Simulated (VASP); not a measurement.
# BN (P6_3/mmc) in VASP: settings compared

The runs below take BN through single point, with PBE, LDA.

Program: VASP 6.6.1. These are calculated values, not measurements. Logs are shortened: lines on timing, memory, paths and dates and some standing lists are left out, and cuts for length are marked.

## (1) The structure

The structure is hexagonal, space group P6_3/mmc (No. 194). Conventional cell: a = 2.498 Å, b = 2.498 Å, c = 6.636 Å, α = 90.00°, β = 90.00°, γ = 120.00°. Around B (site symmetry -6m2) lie 3 N at 1.44 Å. Around N (site symmetry -6m2) lie 3 B at 1.44 Å.

## (2) Single point, PBE

Contents of INCAR:

```
PREC     = Accurate       # precision mode
ENCUT    = 520            # plane-wave cutoff, eV
EDIFF    = 1E-6           # SCF threshold, eV
ISMEAR   = 0              # smearing method
SIGMA    = 0.01           # smearing width, eV
LREAL    = F              # projectors in reciprocal space
LASPH    = T              # aspherical terms in the spheres
NELM     = 60             # most SCF steps
ALGO     = Normal         # electronic algorithm
ISIF     = 2              # what is computed and relaxed
LWAVE    = F              # write WAVECAR
LCHARG   = T              # write CHGCAR
GGA      = PE             # functional
LELF     = T              # ELF
LVHAR    = T            
NBANDS   = 16             # bands
LUSENCCL = F
```

Contents of KPOINTS:

```
Automatic mesh
0
Gamma
  9 9 2
```

Contents of POSCAR:

```
BN
1.0
    2.4982400000      0.0000000000      0.0000000000
   -1.2491200000      2.1635393048      0.0000000000
    0.0000000000      0.0000000000      6.6357000000
B N
2 2
Direct
    0.3333333333      0.6666666667      0.2500000000
    0.6666666667      0.3333333333      0.7500000000
    0.3333333333      0.6666666667      0.7500000000
    0.6666666667      0.3333333333      0.2500000000
```

Potentials or basis: VASP PAW PBE potentials, release 64 (B, N).

The run is started by

```sh
cat potpaw_PBE.64/B/POTCAR potpaw_PBE.64/N/POTCAR > POTCAR
mpirun -np 1 vasp_std > vasp.out
```

OUTCAR:

```text
PREC = Accurate
   ENCUT = 520
   EDIFF = 1E-6
   ISMEAR = 0
   LREAL = F
   LASPH = T
   NELM = 60
   ISIF = 2
   GGA = PE

 ion  position               nearest neighbor table
   1  0.333  0.667  0.250-   4 1.44   4 1.44   4 1.44
   2  0.667  0.333  0.750-   3 1.44   3 1.44   3 1.44
   3  0.333  0.667  0.750-   2 1.44   2 1.44   2 1.44
   4  0.667  0.333  0.250-   1 1.44   1 1.44   1 1.44

  LATTYP: Found a hexagonal cell.
 ALAT       =     2.4982400000
 C/A-ratio  =     2.6561499296

  Lattice vectors:

 A1 = (   2.4982400000,   0.0000000000,   0.0000000000)
 A2 = (  -1.2491200000,   2.1635393048,   0.0000000000)
 A3 = (   0.0000000000,   0.0000000000,   6.6357000000)

Analysis of symmetry for initial positions (statically):
=====================================================================
 Subroutine PRICEL returns:
 Original cell was already a primitive cell.

 Routine SETGRP: Setting up the symmetry group for a
 hexagonal supercell.

 Subroutine GETGRP returns: Found 24 space group operations
 (whereof 12 operations were pure point group operations)
 out of a pool of 24 trial point group operations.

The static configuration has the point symmetry D_3d.
 The point group associated with its full space group is D_6h.

Analysis of symmetry for dynamics (positions and initial velocities):
=====================================================================
 Subroutine PRICEL returns:
 Original cell was already a primitive cell.

 Routine SETGRP: Setting up the symmetry group for a
 hexagonal supercell.

 Subroutine GETGRP returns: Found 24 space group operations
 (whereof 12 operations were pure point group operations)
 out of a pool of 24 trial point group operations.

The dynamic configuration has the point symmetry D_3d.
 The point group associated with its full space group is D_6h.

 Subroutine INISYM returns: Found 24 space group operations
 (whereof 12 operations are pure point group operations),
 and found     1 'primitive' translations

----------------------------------------------------------------------------------------

                                     Primitive cell

  volume of cell :      35.8662

  direct lattice vectors                    reciprocal lattice vectors
     2.498240000  0.000000000  0.000000000     0.400281798  0.231102804 -0.000000000
    -1.249120000  2.163539305  0.000000000     0.000000000  0.462205608  0.000000000
     0.000000000  0.000000000  6.635700000     0.000000000 -0.000000000  0.150700002

  length of vectors
     2.498240000  2.498240000  6.635700000     0.462205608  0.462205608  0.150700002

  position of ions in fractional coordinates (direct lattice)
     0.333333333  0.666666667  0.250000000
     0.666666667  0.333333333  0.750000000
     0.333333333  0.666666667  0.750000000
     0.666666667  0.333333333  0.250000000

  ion indices of the primitive-cell ions
   primitive index   ion index
                 1           1
                 2           2
                 3           3
                 4           4

----------------------------------------------------------------------------------------

 KPOINTS: Automatic mesh

Automatic generation of k-mesh.
 Grid dimensions read from file:
 generate k-points for:    9    9    2

 Generating k-lattice:

  Cartesian coordinates                     Fractional coordinates (reciprocal lattice)
     0.044475755  0.025678089 -0.000000000     0.111111111  0.000000000  0.000000000
     0.000000000  0.051356179  0.000000000     0.000000000  0.111111111  0.000000000
     0.000000000 -0.000000000  0.075350001     0.000000000  0.000000000  0.500000000

  Length of vectors
     0.051356179  0.051356179  0.075350001

  Shift w.r.t. Gamma in fractional coordinates (k-lattice)
     0.000000000  0.000000000  0.000000000

 Subroutine IBZKPT returns following result:
 ===========================================

 Found     24 irreducible k-points:

 Following reciprocal coordinates:
            Coordinates               Weight
  0.000000  0.000000  0.000000      1.000000
  0.111111  0.000000  0.000000      6.000000
  0.222222  0.000000  0.000000      6.000000
  0.333333  0.000000  0.000000      6.000000
  0.444444  0.000000  0.000000      6.000000
  0.111111  0.111111  0.000000      6.000000
[... 16 lines left out ...]
  0.333333  0.222222  0.500000     12.000000
  0.333333  0.333333  0.500000      2.000000
   k-points           NKPTS =     24   k-points in BZ     NKDIM =     24   number of bands    NBANDS=     16
   number of dos      NEDOS =    301   number of ions     NIONS =      4
   total plane-waves  NPLWV =  20000
   dimension x,y,z NGX =    20 NGY =   20 NGZ =   50
   dimension x,y,z NGXF=    40 NGYF=   40 NGZF=  100
   ions per type =               2   2
   NGX,Y,Z   is equivalent  to a cutoff of  13.31, 13.31, 12.53 a.u.
   NGXF,Y,Z  is equivalent  to a cutoff of  26.62, 26.62, 25.05 a.u.
 SYSTEM =  unknown system
   PREC   = accura    normal or accurate (medium, high low for compatibility)
   ISTART =      0    job   : 0-new  1-cont  2-samecut
   ICHARG =      2    charge: 1-file 2-atom 10-const
   ISPIN  =      1    spin polarized calculation?
   LNONCOLLINEAR =      F non collinear calculations
   LSORBIT =      F    spin-orbit coupling
   LASPH  =      T    aspherical Exc in radial PAW
   ENCUT  =  520.0 eV  38.22 Ry    6.18 a.u.   4.65  4.65 12.34*2*pi/ulx,y,z
   NELM   =     60;   NELMIN=  2; NELMDL= -5     # of ELM steps
   EDIFF  = 0.1E-05   stopping-criterion for ELM
   LREAL  =      F    real-space projection
   EDIFFG = 0.1E-04   stopping-criterion for IOM
   NSW    =      0    number of steps for IOM
   IBRION =     -1    ionic relax: 0-MD 1-quasi-New 2-CG
   NFREE  =      0    steps in history (QN), initial steepest desc. (CG)
   ISIF   =      2    stress and relaxation
   ISYM   =      2    0-nonsym 1-usesym 2-fastsym
   POTIM  = 0.5000    time-step for ionic-motion
   TEBEG  =    0.0;   TEEND  =   0.0 temperature during run
   PSTRESS=    0.0 pullay stress
   NELECT =      16.0000    total number of electrons
   NUPDOWN=      -1.0000    fix difference up-down
   EMIN   =  10.00;   EMAX   =-10.00  energy-range for DOS
   EFERMI =   0.00;   METHOD = LEGACY
   ISMEAR =     0;   SIGMA  =   0.01  broadening in eV -4-tet -1-fermi 0-gaus
   EFERMI_NEDOS =   21; number of points for ismear=-14 and -15
   IALGO  =     38    algorithm
   IMIX   =      4    mixing-type and parameters
     AMIX     =   0.40;   BMIX     =  1.00
     AMIX_MAG =   1.60;   BMIX_MAG =  1.00
  volume/ion in A,a.u.               =       8.97        60.51
  Fermi-wavevector in a.u.,A,eV,Ry     =   1.250891  2.363842 21.289433  1.564729
  Thomas-Fermi vector in A             =   2.384864
   LORBIT       =      0    0 simple, 1 ext, 2 COOP (PROOUT), +10 PAW based schemes
   GGA     = PE    functional components
   LHFCALC =     F    Hartree Fock is set to
   AEXX    =    0.0000 exact exchange contribution
   IVDW    =     0    specifies the selected vdW correction
   LEPSILON=     F    determine dielectric tensor
   LRPA    =     F    only Hartree local field effects (RPA)
 non-spin polarized calculation
 Gauss-broadening in eV      SIGMA  =   0.01
  energy-cutoff  :      520.00
  volume of cell :       35.87
 maximum number of plane-waves:       985
 NGX is ok and might be reduce to    20
   NGX =  9   NGY =  9   NGZ = 25

 number of electron      15.9999997 magnetization

 Free energy of the ion-electron system (eV)
  ---------------------------------------------------
  ext. energy  EPLUGINS =         0.00000000
  ---------------------------------------------------
  free energy    TOTEN  =       -35.14613636 eV

  energy without entropy =      -35.14613636  energy(sigma->0) =      -35.14613636

 E-fermi :   2.3797     XC(G=0): -10.0884

 val. band max:        2.3087026569   @ k =   0.3333   0.3333   0.5000
 cond. band min:       6.7147354228   @ k =   0.4444   0.1111   0.0000
 fundamental gap:      4.4060327659
 Fermi energy:         2.3796620271

 k-point     1 :       0.0000    0.0000    0.0000
  band No.  band energies     occupation
      1     -15.5312      2.00000
      2     -15.2358      2.00000
      3      -3.9416      2.00000
      4      -1.8134      2.00000
      5       0.9867      2.00000
      6       0.9867      2.00000
[... 8 lines left out ...]
     15      14.6589      0.00000
     16      15.4192      0.00000

 k-point     2 :       0.1111    0.0000    0.0000
  band No.  band energies     occupation
      1     -15.2889      2.00000
      2     -15.0018      2.00000
      3      -3.6087      2.00000
      4      -1.5148      2.00000
      5       0.0254      2.00000
      6       0.0579      2.00000
[... 8 lines left out ...]
     15      15.0760      0.00000
     16      15.4634      0.00000

 k-point     3 :       0.2222    0.0000    0.0000
  band No.  band energies     occupation
      1     -14.5870      2.00000
      2     -14.3256      2.00000
      3      -2.6333      2.00000
      4      -2.1817      2.00000
      5      -2.1286      2.00000
      6      -0.6543      2.00000
[... 8 lines left out ...]
     15      17.6129      0.00000
     16      17.7262      0.00000

 k-point     4 :       0.3333    0.0000    0.0000
  band No.  band energies     occupation
      1     -13.5335      2.00000
      2     -13.3219      2.00000
      3      -4.6001      2.00000
      4      -4.5190      2.00000
      5      -1.2854      2.00000
      6      -1.2242      2.00000
[... 8 lines left out ...]
     15      18.1220      0.00000
     16      20.9756      0.00000
[... 324 lines left out ...]
 k-point    22 :       0.2222    0.2222    0.5000
  band No.  band energies     occupation
      1     -12.8744      2.00000
      2     -12.8744      2.00000
      3      -4.7502      2.00000
      4      -4.7502      2.00000
      5      -2.9386      2.00000
      6      -2.9386      2.00000
[... 8 lines left out ...]
     15      17.6314      0.00000
     16      17.6314      0.00000

 k-point    23 :       0.3333    0.2222    0.5000
  band No.  band energies     occupation
      1     -12.0223      2.00000
      2     -12.0223      2.00000
      3      -5.8521      2.00000
      4      -5.8521      2.00000
      5      -3.8003      2.00000
      6      -3.8003      2.00000
[... 8 lines left out ...]
     15      18.5209      0.00000
     16      18.5209      0.00000

 k-point    24 :       0.3333    0.3333    0.5000
  band No.  band energies     occupation
      1     -11.6857      2.00000
      2     -11.6857      2.00000
      3      -5.6217      2.00000
      4      -5.6217      2.00000
      5      -4.8496      2.00000
      6      -4.8496      2.00000
[... 8 lines left out ...]
     15      19.9927      0.00000
     16      19.9927      0.00000

------------------------ aborting loop because EDIFF is reached ----------------------------------------

  FORCE on cell =-STRESS in cart. coord.  units (eV):
  Direction    XX          YY          ZZ          XY          YZ          ZX
  --------------------------------------------------------------------------------------
  -------------------------------------------------------------------------------------
  Total        1.4093314      1.4093314      0.6489027      0.0000000      0.0000000     -0.0000000
  in kB       62.9561274     62.9561274     28.9870821      0.0000000      0.0000000     -0.0000000
  external PRESSURE =      51.6331123 kB  Pullay stress =       0.0000000 kB

 VOLUME and BASIS-vectors are now :
 -----------------------------------------------------------------------------
  energy-cutoff  :      520.00
  volume of cell :       35.87
      direct lattice vectors                 reciprocal lattice vectors
     2.498240000  0.000000000  0.000000000     0.400281798  0.231102804 -0.000000000
    -1.249120000  2.163539305  0.000000000     0.000000000  0.462205608  0.000000000
     0.000000000  0.000000000  6.635700000     0.000000000 -0.000000000  0.150700002

 POSITION                                       TOTAL-FORCE (eV/Angst)
 -----------------------------------------------------------------------------------
     -0.00000      1.44236      1.65892         0.000000      0.000000      0.000000
      1.24912      0.72118      4.97677        -0.000000     -0.000000      0.000000
     -0.00000      1.44236      4.97677         0.000000      0.000000      0.000000
      1.24912      0.72118      1.65892        -0.000000     -0.000000      0.000000
 -----------------------------------------------------------------------------------
    total drift:                               -0.000000      0.000000      0.000000

  FREE ENERGIE OF THE ION-ELECTRON SYSTEM (eV)
  ---------------------------------------------------
  free  energy   TOTEN  =       -35.1461363628 eV

  energy  without entropy=      -35.1461363628  energy(sigma->0) =      -35.14613636
```

It took 9.4 s on 1 × NVIDIA H100 80GB with 1 thread of AMD EPYC 7R13 (Zen 3), shared host; peak memory 1.2 GiB.

What came out:

```yaml
Free_energy: -35.1461 eV
Pressure: 5.2 GPa
Band_gap_on_the_k_mesh: 4.41 eV, indirect (least direct gap 4.66 eV)
```

Levels at points of the mesh, in eV from the valence-band top:
```csv
k point,band 5,band 6,band 7,band 8,band 9,band 10,band 11,band 12
"(0.00, 0.00, 0.00)",-1.32,-1.32,-1.28,-1.28,5.27,10.35,11.61,11.61
"(0.00, 0.00, 0.50)",-1.30,-1.30,-1.30,-1.30,7.64,7.64,11.67,11.67
```

Caveat: the k mesh is coarse (spacing up to 0.47 Å⁻¹), so the values aren't converged; an odd mesh through Γ misses points on the zone boundary, where band edges often lie; this functional lacks dispersion, which binds the layers, so the pressure and a relaxed spacing across them are unreliable.

[end of part 1 of 2]
